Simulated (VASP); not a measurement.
# KCl: excitations by TDDFT

KCl, Fm-3m (no. 225), 2 atoms in the cell. PBE0, TDDFT by the Casida equation; PAW potentials K_sv_GW, Cl_GW (PBE set).

Kernel: ladder with the hybrid's exchange.

## Input

INCAR.step1:
```
SYSTEM = KCl
PREC     = Accurate       ! precision mode
ENCUT    = 260            ! plane-wave cutoff, eV
ISMEAR   = 0              ! smearing method
SIGMA    = 0.02           ! smearing width, eV
EDIFF    = 1E-5           ! SCF threshold, eV
LASPH    = .TRUE.         ! aspherical terms in the spheres
KPAR     = 4            
LWAVE    = .TRUE.         ! write WAVECAR
LCHARG   = .FALSE.        ! write CHGCAR
NBANDS   = 20             ! bands
```

INCAR.step2, as INCAR.step1 but for:
```
- EDIFF = 1E-5
+ EDIFF = 1E-7
+ LOPTICS = .TRUE.
+ ALGO = Normal
+ NEDOS = 2000
+ CSHIFT = 0.1
+ GGA = PE
+ LHFCALC = .TRUE.
+ AEXX = 0.25
+ ISTART = 1
+ PRECFOCK = Fast
```

INCAR.step3, as INCAR.step2 but for:
```
- LWAVE = .TRUE.
- LOPTICS = .TRUE.
- ALGO = Normal
- NEDOS = 2000
- CSHIFT = 0.1
- PRECFOCK = Fast
+ LWAVE = .FALSE.
+ ALGO = TDHF
+ NBANDSO = 6
+ NBANDSV = 8
+ IBSE = 2
+ NBSEEIG = 4
+ LHARTREE = .TRUE.
+ LADDER = .TRUE.
+ LFXC = .TRUE.
+ ENCUTGW = 150
+ PRECFOCK = Normal
+ ANTIRES = 0
+ OMEGAMAX = 25
+ CSHIFT = 0.15
+ NOMEGA = 1000
```

KPOINTS:
```
Automatic mesh
0
Gamma
  6 6 6
  0 0 0
```

POSCAR:
```
KCl
1.0
    0.0000000000      3.1464700000      3.1464700000
    3.1464700000      0.0000000000      3.1464700000
    3.1464700000      3.1464700000      0.0000000000
K Cl
1 1
Direct
    0.0000000000      0.0000000000      0.0000000000
    0.5000000000      0.5000000000      0.5000000000
```

Commands (each step's output is kept before the next begins):
```
cat potpaw_PBE.64/K_sv_GW/POTCAR potpaw_PBE.64/Cl_GW/POTCAR > POTCAR
cp INCAR.step1 INCAR
mpirun -np 4 vasp_std > vasp.out
cp INCAR.step2 INCAR
mpirun -np 4 vasp_std > vasp.out
cp INCAR.step3 INCAR
mpirun -np 4 vasp_std > vasp.out
```

## Result

- First bright excitation (eV): 6.77
- First excitation (eV): 6.77
- Mean energy of the absorption, weighted by Im ε (eV): 11.38

Dielectric function, mean of the diagonal:

| Energy (eV) | Real part | Imaginary part |
|---|---|---|
| 0.5 | 2.02 | 0.00 |
| 1.5 | 2.04 | 0.01 |
| 2.5 | 2.08 | 0.01 |
| 3.5 | 2.16 | 0.01 |
| 4.5 | 2.29 | 0.03 |
| 5.5 | 2.53 | 0.05 |
| 6.5 | 3.22 | 0.29 |
| 7.5 | 1.94 | 1.27 |
| 8.5 | 1.68 | 2.74 |
| 9.5 | 0.73 | 1.43 |
| 10.5 | 1.53 | 0.88 |
| 11.5 | 2.27 | 2.47 |
| 12.5 | 0.07 | 2.02 |
| 13.5 | -0.14 | 1.60 |
| 14.5 | 0.36 | 0.76 |
| 15.5 | 0.35 | 0.86 |
| 16.5 | 0.11 | 0.31 |
| 17.5 | 0.50 | 0.11 |
| 18.5 | 0.79 | 0.22 |
| 19.5 | 1.06 | 0.49 |

Lowest excitations:

| Energy (eV) | Strength as printed |
|---|---|
| 6.767 | 3.83 |
| 6.767 | 3.83 |
| 6.767 | 3.83 |
| 7.327 | 12.9 |
| 7.327 | 12.9 |
| 7.327 | 12.9 |
| 7.501 | 0 |
| 7.501 | 0 |

Make-up of the lowest excitation on this mesh, one of several of nearly equal energy, so its shares depend on the choice among them:

| k point | From band | To band | Share |
|---|---|---|---|
| 0.000 0.000 0.000 | 8 | 9 | 0.76 |
| 0.000 0.000 0.000 | 7 | 9 | 0.17 |
| 0.000 0.000 -0.167 | 8 | 9 | 0.01 |
| 0.000 0.000 0.167 | 8 | 9 | 0.01 |
| 0.000 0.167 0.000 | 8 | 9 | 0.01 |
| 0.000 -0.167 0.000 | 8 | 9 | 0.01 |

The mean energy covers the spectrum up to 20 eV.

Limits: The 6×6×6 mesh is coarse for a spectrum: peaks stand apart that a denser mesh merges; the pairs hold 6 valence and 8 conduction bands, and what lies beyond is missing from ε; spectra are compared up to 20 eV.

VASP 6.6.1 took 400 s on 4 cores (Intel Xeon 6975P-C (Granite Rapids)), a shared host.
